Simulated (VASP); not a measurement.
# Ta3Ru (I4/mmm) in VASP: single point with PBEsol

Aim: the single point of Ta3Ru with PBEsol.

Program: VASP 6.6.1. These are calculated values, not measurements. Logs are shortened: lines on timing, memory, paths and dates and some standing lists are left out, and cuts for length are marked.

**1. The cell of the first run**

It takes space group I4/mmm (No. 139, tetragonal). The conventional cell has a = 4.746 Å, b = 4.746 Å, c = 6.073 Å, α = 90.00°, β = 90.00°, γ = 90.00°. Within 3.7 Å of Ta (site symmetry -4m2) lie 10 Ta at 2.82 to 3.36 Å and 4 Ru at 2.82 Å. Ta (site symmetry 4/mmm) has 8 Ta at 2.82 Å and 6 Ru at 3.04 to 3.36 Å within 3.7 Å. Ru (site symmetry 4/mmm) has 14 Ta at 2.82 to 3.36 Å within 3.7 Å.

**2. Single point, PBEsol (strain +0.050 along x and y, -0.050 along z)**

The input, INCAR:

```
PREC     = Accurate       # precision mode
ENCUT    = 500            # plane-wave cutoff, eV
EDIFF    = 1E-6           # SCF threshold, eV
ISMEAR   = 0              # smearing method
SIGMA    = 0.15           # smearing width, eV
LREAL    = False          # projectors in reciprocal space
LASPH    = True           # aspherical terms in the spheres
NELM     = 120            # most SCF steps
ALGO     = Normal         # electronic algorithm
ISIF     = 2              # what is computed and relaxed
LWAVE    = False          # write WAVECAR
LCHARG   = True           # write CHGCAR
GGA      = PS             # functional
LELF     = True           # ELF
LVHAR    = True         
NBANDS   = 32             # bands
GGA_COMPAT= False
```

The input, KPOINTS:

```
regular mesh
0
Gamma
  14 14 14
```

The input, POSCAR:

```
Ta3Ru
1.0
    0.0000000000      3.3559470310      3.0363330280
    3.3559470310      0.0000000000      3.0363330280
    3.3559470310      3.3559470310      0.0000000000
Ta Ru
3 1
Direct
    0.2500000000      0.2500000000      0.2500000000
    0.7500000000      0.7500000000      0.7500000000
    0.5000000000      0.5000000000      0.5000000000
    0.0000000000      0.0000000000      0.0000000000
```

Potentials or basis: VASP PAW PBE potentials, release 64 (Ta_pv, Ru_pv).

The run is started by

```console
$ cat potpaw_PBE.64/Ta_pv/POTCAR potpaw_PBE.64/Ru_pv/POTCAR > POTCAR
$ mpirun -np 1 vasp_std > vasp.out
```

OUTCAR:

```text
PREC = Accurate
   ENCUT = 500
   EDIFF = 1E-6
   ISMEAR = 0
   LREAL = False
   LASPH = True
   NELM = 120
   ISIF = 2
   GGA = PS

 ion  position               nearest neighbor table
   1  0.250  0.250  0.250-   4 2.82   4 2.82   4 2.82   3 2.82   4 2.82   3 2.82   3 2.82   3 2.82
                             2 3.04   2 3.04   2 3.36   2 3.36   2 3.36   2 3.36
   2  0.750  0.750  0.750-   3 2.82   3 2.82   3 2.82   3 2.82   4 2.82   4 2.82   4 2.82   4 2.82
                             1 3.04   1 3.04   1 3.36   1 3.36   1 3.36   1 3.36
   3  0.500  0.500  0.500-   1 2.82   1 2.82   1 2.82   1 2.82   2 2.82   2 2.82   2 2.82   2 2.82
                             4 3.04   4 3.04   4 3.36   4 3.36   4 3.36   4 3.36
   4  0.000  0.000  0.000-   2 2.82   2 2.82   2 2.82   1 2.82   2 2.82   1 2.82   1 2.82   1 2.82
                             3 3.04   3 3.04   3 3.36   3 3.36   3 3.36   3 3.36

  LATTYP: Found a body centered tetragonal cell.
 ALAT       =     4.7460258058
 C/A-ratio  =     1.2795265564

  Lattice vectors:

 A1 = (   0.0000000000,  -3.3559470310,  -3.0363330280)
 A2 = (   0.0000000000,   3.3559470310,  -3.0363330280)
 A3 = (   3.3559470310,   0.0000000000,   3.0363330280)

Analysis of symmetry for initial positions (statically):
=====================================================================
 Subroutine PRICEL returns:
 Original cell was already a primitive cell.

 Routine SETGRP: Setting up the symmetry group for a
 body centered tetragonal supercell.

 Subroutine GETGRP returns: Found 16 space group operations
 (whereof 16 operations were pure point group operations)
 out of a pool of 16 trial point group operations.

The static configuration has the point symmetry D_4h.

Analysis of symmetry for dynamics (positions and initial velocities):
=====================================================================
 Subroutine PRICEL returns:
 Original cell was already a primitive cell.

 Routine SETGRP: Setting up the symmetry group for a
 body centered tetragonal supercell.

 Subroutine GETGRP returns: Found 16 space group operations
 (whereof 16 operations were pure point group operations)
 out of a pool of 16 trial point group operations.

The dynamic configuration has the point symmetry D_4h.

 Subroutine INISYM returns: Found 16 space group operations
 (whereof 16 operations are pure point group operations),
 and found     1 'primitive' translations

----------------------------------------------------------------------------------------

[... 86 lines left out ...]
 SYSTEM =  unknown system
   PREC   = accura    normal or accurate (medium, high low for compatibility)
   ISTART =      0    job   : 0-new  1-cont  2-samecut
   ICHARG =      2    charge: 1-file 2-atom 10-const
   ISPIN  =      1    spin polarized calculation?
   LNONCOLLINEAR =      F non collinear calculations
   LSORBIT =      F    spin-orbit coupling
   LASPH  =      T    aspherical Exc in radial PAW
   ENCUT  =  500.0 eV  36.75 Ry    6.06 a.u.   8.25  8.25  8.65*2*pi/ulx,y,z
   NELM   =    120;   NELMIN=  2; NELMDL= -5     # of ELM steps
   EDIFF  = 0.1E-05   stopping-criterion for ELM
   LREAL  =      F    real-space projection
[... 7 lines left out ...]
   TEBEG  =    0.0;   TEEND  =   0.0 temperature during run
   PSTRESS=    0.0 pullay stress
   NELECT =      47.0000    total number of electrons
   NUPDOWN=      -1.0000    fix difference up-down
   EMIN   =  10.00;   EMAX   =-10.00  energy-range for DOS
   EFERMI =   0.00;   METHOD = LEGACY
   ISMEAR =     0;   SIGMA  =   0.15  broadening in eV -4-tet -1-fermi 0-gaus
   EFERMI_NEDOS =   21; number of points for ismear=-14 and -15
   IALGO  =     38    algorithm
   IMIX   =      4    mixing-type and parameters
     AMIX     =   0.40;   BMIX     =  1.00
     AMIX_MAG =   1.60;   BMIX_MAG =  1.00
  volume/ion in A,a.u.               =      17.10       115.38
  Fermi-wavevector in a.u.,A,eV,Ry     =   1.444678  2.730045 28.396627  2.087093
  Thomas-Fermi vector in A             =   2.562945
   LORBIT       =      0    0 simple, 1 ext, 2 COOP (PROOUT), +10 PAW based schemes
   GGA     = PS    functional components
   LHFCALC =     F    Hartree Fock is set to
   AEXX    =    0.0000 exact exchange contribution
   IVDW    =     0    specifies the selected vdW correction
   LEPSILON=     F    determine dielectric tensor
   LRPA    =     F    only Hartree local field effects (RPA)
 non-spin polarized calculation
 Gauss-broadening in eV      SIGMA  =   0.15
  energy-cutoff  :      500.00
  volume of cell :       68.39
 maximum number of plane-waves:      1755
 NGX is ok and might be reduce to    36
   NGX = 17   NGY = 17   NGZ = 17

 number of electron      47.0000001 magnetization

 Free energy of the ion-electron system (eV)
  ---------------------------------------------------
  ext. energy  EPLUGINS =         0.00000000
  ---------------------------------------------------
  free energy    TOTEN  =       -48.30078535 eV

  energy without entropy =      -48.27286425  energy(sigma->0) =      -48.28682480

 E-fermi :   6.9513     XC(G=0): -12.9831

 val. band max:        6.9497077724   @ k =   0.4286   0.2857   0.1429
 cond. band min:       6.9579300360   @ k =   0.4286  -0.0000   0.3571
 fundamental gap:      0.0082222636
 Fermi energy:         6.9513151874

 k-point     1 :       0.0000    0.0000    0.0000
  band No.  band energies     occupation
      1     -35.8102      2.00000
      2     -35.8102      2.00000
      3     -35.7450      2.00000
      4     -27.4322      2.00000
      5     -27.3460      2.00000
      6     -27.3460      2.00000
[... 829 lines left out ...]
     31      10.7885      0.00000
     32      11.0970      0.00000

 [... further k-points ...]
[... 5 lines left out ...]
  --------------------------------------------------------------------------------------
  -------------------------------------------------------------------------------------
  Total       -6.5330070     -6.5330070      2.2989334      0.0000000      0.0000000      0.0000000
  in kB     -153.0432258   -153.0432258     53.8551673      0.0000000      0.0000000      0.0000000
  external PRESSURE =     -84.0770948 kB  Pullay stress =       0.0000000 kB

 VOLUME and BASIS-vectors are now :
 -----------------------------------------------------------------------------
  energy-cutoff  :      500.00
  volume of cell :       68.39
      direct lattice vectors                 reciprocal lattice vectors
     0.000000000  3.355947031  3.036333028    -0.148989241  0.148989241  0.164672319
     3.355947031  0.000000000  3.036333028     0.148989241 -0.148989241  0.164672319
     3.355947031  3.355947031  0.000000000     0.148989241  0.148989241 -0.164672319

 POSITION                                       TOTAL-FORCE (eV/Angst)
 -----------------------------------------------------------------------------------
      1.67797      1.67797      1.51817        -0.000000      0.000000      0.000000
      5.03392      5.03392      4.55450        -0.000000     -0.000000     -0.000000
      3.35595      3.35595      3.03633         0.000000     -0.000000      0.000000
      0.00000      0.00000      0.00000         0.000000     -0.000000      0.000000
 -----------------------------------------------------------------------------------
    total drift:                                0.000000      0.000000      0.000000

  FREE ENERGIE OF THE ION-ELECTRON SYSTEM (eV)
  ---------------------------------------------------
  free  energy   TOTEN  =       -48.3007853464 eV

  energy  without entropy=      -48.2728642530  energy(sigma->0) =      -48.28682480
```

Wall time 11 min (1 thread of Oxide Virtual Turin-like, shared host); peak memory 0.5 GiB.

Results:

```yaml
Free_energy: -48.3008 eV
Pressure: -8.4 GPa
Band_gap_on_the_k_mesh: zero (an odd number of electrons rules out a gap without spin polarisation)
```

Caveat: the cell differs from its parent crystal (strain +0.050 along x and y, -0.050 along z); the stress differs along the axes, from -15 to 5 GPa; the PAW data sets were made with another functional, which shifts forces and pressure a little; spin-orbit coupling is left out, which moves the levels of the heavy elements.
